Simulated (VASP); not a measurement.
# BaNa4O3 (P3m1) in VASP: single point with PBE

Aim: the single point of BaNa4O3 with PBE.

All numbers are computed with VASP 6.6.1; they aren't measurements. Logs are shortened: lines on timing, memory, paths and dates and some standing lists are left out, and cuts for length are marked.

### Step 1. The cell of the first run

The structure is trigonal, space group P3m1 (No. 156). Conventional cell: a = 3.911 Å, b = 3.911 Å, c = 14.300 Å, α = 90.00°, β = 90.00°, γ = 120.00°. Within 2.8 Å of Na (site symmetry 3m) lie 1 O at 2.10 Å. Within 3.1 Å of Na (site symmetry 3m) lie 4 O at 2.31 to 2.42 Å and 3 Na at 2.95 Å. Within 2.8 Å of Na (site symmetry 3m) lie 1 O at 2.11 Å. Within 3.1 Å of Na (site symmetry 3m) lie 4 O at 2.32 to 2.40 Å and 3 Na at 2.95 Å. Ba (site symmetry 3m) has 3 O at 2.48 Å and 1 Na at 3.18 Å within 3.3 Å. O (site symmetry 3m) has 5 Na at 2.10 to 2.42 Å within 2.8 Å. O (site symmetry 3m) has 3 Ba at 2.48 Å and 3 Na at 3.12 Å within 3.3 Å. O (site symmetry 3m) has 5 Na at 2.11 to 2.40 Å within 2.8 Å.

The cell was generated, and may not be a known phase.

### Step 2. Single point, PBE

Input file INCAR:

```
PREC = Accurate
ENCUT = 600
EDIFF = 1E-6
ISMEAR = 0
SIGMA = 0.15
LREAL = False
LASPH = True
NELM = 120
ALGO = Normal
ISIF = 2
LWAVE = False
LCHARG = False
GGA = PE
NBANDS = 38
GGA_COMPAT = False
```

Input file KPOINTS:

```
regular mesh
0
Gamma
  4 4 1
```

Input file POSCAR:

```
BaNa4O3
1.0
    3.9108529698      0.0000000000      0.0000000000
   -1.9554264849      3.3868980223      0.0000000000
    0.0000000000      0.0000000000     14.2999274957
Na Ba O
4 1 3
Direct
    0.0000000000      0.0000000000     -0.0789504846
    0.0000000000      0.0000000000      0.6052472899
    0.3333333333      0.6666666667      0.4234881886
    0.3333333333      0.6666666667      0.7383715250
    0.0000000000      0.0000000000      0.1431717869
    0.0000000000      0.0000000000      0.7743369553
    0.3333333333      0.6666666667      1.0715051447
    0.3333333333      0.6666666667      0.5708315442
```

Potentials or basis: VASP PAW PBE potentials, release 64 (Na_pv, Ba_sv, O).

The run is started by

```console
cat potpaw_PBE.64/Na_pv/POTCAR potpaw_PBE.64/Ba_sv/POTCAR potpaw_PBE.64/O/POTCAR > POTCAR
mpirun -np 1 vasp_std > vasp.out
```

OUTCAR:

```text
PREC = Accurate
   ENCUT = 600
   EDIFF = 1E-6
   ISMEAR = 0
   LREAL = False
   LASPH = True
   NELM = 120
   ISIF = 2
   GGA = PE

 ion  position               nearest neighbor table
   1  0.000  0.000  0.921-   6 2.10   5 3.18
   2  0.000  0.000  0.605-   8 2.31   8 2.31   8 2.31
   3  0.333  0.667  0.423-   8 2.11
   4  0.333  0.667  0.738-   6 2.32   6 2.32   6 2.32
   5  0.000  0.000  0.143-   7 2.48   7 2.48   7 2.48   1 3.18
   6  0.000  0.000  0.774-   1 2.10   4 2.32   4 2.32   4 2.32
   7  0.333  0.667  0.072-   5 2.48   5 2.48   5 2.48
   8  0.333  0.667  0.571-   3 2.11   2 2.31   2 2.31   2 2.31

  LATTYP: Found a hexagonal cell.
 ALAT       =     3.9108529698
 C/A-ratio  =     3.6564727966

  Lattice vectors:

 A1 = (   3.9108529698,   0.0000000000,   0.0000000000)
 A2 = (  -1.9554264849,   3.3868980223,   0.0000000000)
 A3 = (   0.0000000000,   0.0000000000,  14.2999274957)

Analysis of symmetry for initial positions (statically):
=====================================================================
 Subroutine PRICEL returns:
 Original cell was already a primitive cell.

 Routine SETGRP: Setting up the symmetry group for a
 hexagonal supercell.

 Subroutine GETGRP returns: Found  6 space group operations
 (whereof  6 operations were pure point group operations)
 out of a pool of 24 trial point group operations.

The static configuration has the point symmetry C_3v.

Analysis of symmetry for dynamics (positions and initial velocities):
=====================================================================
 Subroutine PRICEL returns:
 Original cell was already a primitive cell.

 Routine SETGRP: Setting up the symmetry group for a
 hexagonal supercell.

 Subroutine GETGRP returns: Found  6 space group operations
 (whereof  6 operations were pure point group operations)
 out of a pool of 24 trial point group operations.

The dynamic configuration has the point symmetry C_3v.

 Subroutine INISYM returns: Found  6 space group operations
 (whereof  6 operations are pure point group operations),
 and found     1 'primitive' translations

----------------------------------------------------------------------------------------

                                     Primitive cell

  volume of cell :     189.4120

  direct lattice vectors                    reciprocal lattice vectors
     3.910852970  0.000000000  0.000000000     0.255698695  0.147627710  0.000000000
    -1.955426485  3.386898022  0.000000000     0.000000000  0.295255421  0.000000000
     0.000000000  0.000000000 14.299927496     0.000000000  0.000000000  0.069930424

  length of vectors
     3.910852970  3.910852970 14.299927496     0.295255421  0.295255421  0.069930424

  position of ions in fractional coordinates (direct lattice)
     0.000000000  0.000000000  0.921049515
     0.000000000  0.000000000  0.605247290
     0.333333333  0.666666667  0.423488189
     0.333333333  0.666666667  0.738371525
     0.000000000  0.000000000  0.143171787
     0.000000000  0.000000000  0.774336955
     0.333333333  0.666666667  0.071505145
     0.333333333  0.666666667  0.570831544

  ion indices of the primitive-cell ions
   primitive index   ion index
                 1           1
                 2           2
                 3           3
                 4           4
                 5           5
                 6           6
                 7           7
                 8           8

----------------------------------------------------------------------------------------

 KPOINTS: regular mesh

Automatic generation of k-mesh.
 Grid dimensions read from file:
 generate k-points for:    4    4    1

 Generating k-lattice:

  Cartesian coordinates                     Fractional coordinates (reciprocal lattice)
     0.063924674  0.036906928  0.000000000     0.250000000  0.000000000  0.000000000
     0.000000000  0.073813855  0.000000000     0.000000000  0.250000000  0.000000000
     0.000000000  0.000000000  0.069930424     0.000000000  0.000000000  1.000000000

  Length of vectors
     0.073813855  0.073813855  0.069930424

  Shift w.r.t. Gamma in fractional coordinates (k-lattice)
     0.000000000  0.000000000  0.000000000

 Subroutine IBZKPT returns following result:
 ===========================================

 Found      4 irreducible k-points:

 Following reciprocal coordinates:
            Coordinates               Weight
  0.000000  0.000000  0.000000      1.000000
  0.250000 -0.000000  0.000000      6.000000
  0.500000 -0.000000  0.000000      3.000000
  0.250000  0.250000  0.000000      6.000000
   k-points           NKPTS =      4   k-points in BZ     NKDIM =      4   number of bands    NBANDS=     38
   number of dos      NEDOS =    301   number of ions     NIONS =      8
   total plane-waves  NPLWV = 122880
   dimension x,y,z NGX =    32 NGY =   32 NGZ =  120
   dimension x,y,z NGXF=    64 NGYF=   64 NGZF=  240
   ions per type =               4   1   3
   NGX,Y,Z   is equivalent  to a cutoff of  13.60, 13.60, 13.95 a.u.
   NGXF,Y,Z  is equivalent  to a cutoff of  27.21, 27.21, 27.90 a.u.
 SYSTEM =  unknown system
   PREC   = accura    normal or accurate (medium, high low for compatibility)
   ISTART =      0    job   : 0-new  1-cont  2-samecut
   ICHARG =      2    charge: 1-file 2-atom 10-const
   ISPIN  =      1    spin polarized calculation?
   LNONCOLLINEAR =      F non collinear calculations
   LSORBIT =      F    spin-orbit coupling
   LASPH  =      T    aspherical Exc in radial PAW
   ENCUT  =  600.0 eV  44.10 Ry    6.64 a.u.   7.81  7.81 28.56*2*pi/ulx,y,z
   NELM   =    120;   NELMIN=  2; NELMDL= -5     # of ELM steps
   EDIFF  = 0.1E-05   stopping-criterion for ELM
   LREAL  =      F    real-space projection
   EDIFFG = 0.1E-04   stopping-criterion for IOM
   NSW    =      0    number of steps for IOM
   IBRION =     -1    ionic relax: 0-MD 1-quasi-New 2-CG
   NFREE  =      0    steps in history (QN), initial steepest desc. (CG)
   ISIF   =      2    stress and relaxation
   ISYM   =      2    0-nonsym 1-usesym 2-fastsym
   POTIM  = 0.5000    time-step for ionic-motion
   TEBEG  =    0.0;   TEEND  =   0.0 temperature during run
   PSTRESS=    0.0 pullay stress
   NELECT =      56.0000    total number of electrons
   NUPDOWN=      -1.0000    fix difference up-down
   EMIN   =  10.00;   EMAX   =-10.00  energy-range for DOS
   EFERMI =   0.00;   METHOD = LEGACY
   ISMEAR =     0;   SIGMA  =   0.15  broadening in eV -4-tet -1-fermi 0-gaus
   EFERMI_NEDOS =   21; number of points for ismear=-14 and -15
   IALGO  =     38    algorithm
   IMIX   =      4    mixing-type and parameters
     AMIX     =   0.40;   BMIX     =  1.00
     AMIX_MAG =   1.60;   BMIX_MAG =  1.00
  volume/ion in A,a.u.               =      23.68       159.78
  Fermi-wavevector in a.u.,A,eV,Ry     =   1.090607  2.060949 16.183097  1.189424
  Thomas-Fermi vector in A             =   2.226835
   LORBIT       =      0    0 simple, 1 ext, 2 COOP (PROOUT), +10 PAW based schemes
   GGA     = PE    functional components
   LHFCALC =     F    Hartree Fock is set to
   AEXX    =    0.0000 exact exchange contribution
   IVDW    =     0    specifies the selected vdW correction
   LEPSILON=     F    determine dielectric tensor
   LRPA    =     F    only Hartree local field effects (RPA)
 non-spin polarized calculation
 Gauss-broadening in eV      SIGMA  =   0.15
  energy-cutoff  :      600.00
  volume of cell :      189.41
 maximum number of plane-waves:      6363
 NGX is ok and might be reduce to    32
   NGX = 15   NGY = 15   NGZ = 57

 number of electron      56.0000007 magnetization

 Free energy of the ion-electron system (eV)
  ---------------------------------------------------
  ext. energy  EPLUGINS =         0.00000000
  ---------------------------------------------------
  free energy    TOTEN  =       -30.78496766 eV

  energy without entropy =      -30.67520080  energy(sigma->0) =      -30.73008423

 E-fermi :   0.1211     XC(G=0):  -7.4545

 val. band max:        0.1203508848   @ k =   0.0000   0.0000   0.0000
 cond. band min:       1.0508692495   @ k =   0.2500   0.2500   0.0000
 fundamental gap:      0.9305183647
 Fermi energy:         0.1210592259

 k-point     1 :       0.0000    0.0000    0.0000
  band No.  band energies     occupation
      1     -27.6043      2.00000
      2     -23.7130      2.00000
      3     -23.7130      2.00000
      4     -23.6361      2.00000
      5     -23.4508      2.00000
      6     -23.4508      2.00000
[... 30 lines left out ...]
     37       6.5032      0.00000
     38       6.5032      0.00000

 k-point     2 :       0.2500   -0.0000    0.0000
  band No.  band energies     occupation
      1     -27.5070      2.00000
      2     -23.7210      2.00000
      3     -23.7150      2.00000
      4     -23.6349      2.00000
      5     -23.4593      2.00000
      6     -23.4529      2.00000
[... 30 lines left out ...]
     37       6.4104      0.00000
     38       7.0824      0.00000

 k-point     3 :       0.5000   -0.0000    0.0000
  band No.  band energies     occupation
      1     -27.4057      2.00000
      2     -23.7291      2.00000
      3     -23.7169      2.00000
      4     -23.6336      2.00000
      5     -23.4677      2.00000
      6     -23.4550      2.00000
[... 30 lines left out ...]
     37       6.6637      0.00000
     38       7.2752      0.00000

 k-point     4 :       0.2500    0.2500    0.0000
  band No.  band energies     occupation
      1     -27.4060      2.00000
      2     -23.7260      2.00000
      3     -23.7199      2.00000
      4     -23.6336      2.00000
      5     -23.4645      2.00000
      6     -23.4582      2.00000
[... 30 lines left out ...]
     37       6.2841      0.00000
     38       6.4433      0.00000

------------------------ aborting loop because EDIFF is reached ----------------------------------------

  FORCE on cell =-STRESS in cart. coord.  units (eV):
  Direction    XX          YY          ZZ          XY          YZ          ZX
  --------------------------------------------------------------------------------------
  -------------------------------------------------------------------------------------
  Total        1.1466563      1.1466563      1.0114581      0.0000000     -0.0000000      0.0000000
  in kB        9.6992106      9.6992106      8.5556110      0.0000000     -0.0000000      0.0000000
  external PRESSURE =       9.3180107 kB  Pullay stress =       0.0000000 kB

 VOLUME and BASIS-vectors are now :
 -----------------------------------------------------------------------------
  energy-cutoff  :      600.00
  volume of cell :      189.41
      direct lattice vectors                 reciprocal lattice vectors
     3.910852970  0.000000000  0.000000000     0.255698695  0.147627710  0.000000000
    -1.955426485  3.386898022  0.000000000     0.000000000  0.295255421  0.000000000
     0.000000000  0.000000000 14.299927496     0.000000000  0.000000000  0.069930424

 POSITION                                       TOTAL-FORCE (eV/Angst)
 -----------------------------------------------------------------------------------
      0.00000      0.00000     13.17094         0.000000     -0.000000      0.040208
      0.00000      0.00000      8.65499         0.000000     -0.000000      0.065802
     -0.00000      2.25793      6.05585        -0.000000      0.000000     -0.051460
     -0.00000      2.25793     10.55866        -0.000000      0.000000     -0.038056
      0.00000      0.00000      2.04735         0.000000     -0.000000      0.279240
      0.00000      0.00000     11.07296         0.000000     -0.000000      0.010511
     -0.00000      2.25793      1.02252         0.000000     -0.000000     -0.275450
     -0.00000      2.25793      8.16285         0.000000     -0.000000     -0.030794
 -----------------------------------------------------------------------------------
    total drift:                                0.000001     -0.000000      0.000682

  FREE ENERGIE OF THE ION-ELECTRON SYSTEM (eV)
  ---------------------------------------------------
  free  energy   TOTEN  =       -30.7849676627 eV

  energy  without entropy=      -30.6752007968  energy(sigma->0) =      -30.73008423
```

It took 77 s on 1 thread of Intel Xeon 8481C, shared host; peak memory 0.35 GiB.

What came out:

* Free energy: -30.7850 eV
* Pressure: 0.9 GPa
* Largest force: 0.279 eV/Å
* Band gap on the k mesh: zero (bands 28 and 29 overlap by 0.03 eV)

Forces in eV/Å, atoms in the order of the input:
```
Na   0.000  0.000  0.040
Na   0.000  0.000  0.066
Na   0.000  0.000 -0.051
Na   0.000  0.000 -0.038
Ba   0.000  0.000  0.279
O    0.000  0.000  0.011
O    0.000  0.000 -0.275
O    0.000  0.000 -0.031
```

Caveat: the k points lie up to 0.46 Å⁻¹ apart; semilocal functionals underestimate gaps, and a narrow one can read as zero; spin-orbit coupling is left out, which moves the levels of the heavy elements.

The gap in the log of VASP goes by the Fermi energy; the results here count the filled bands.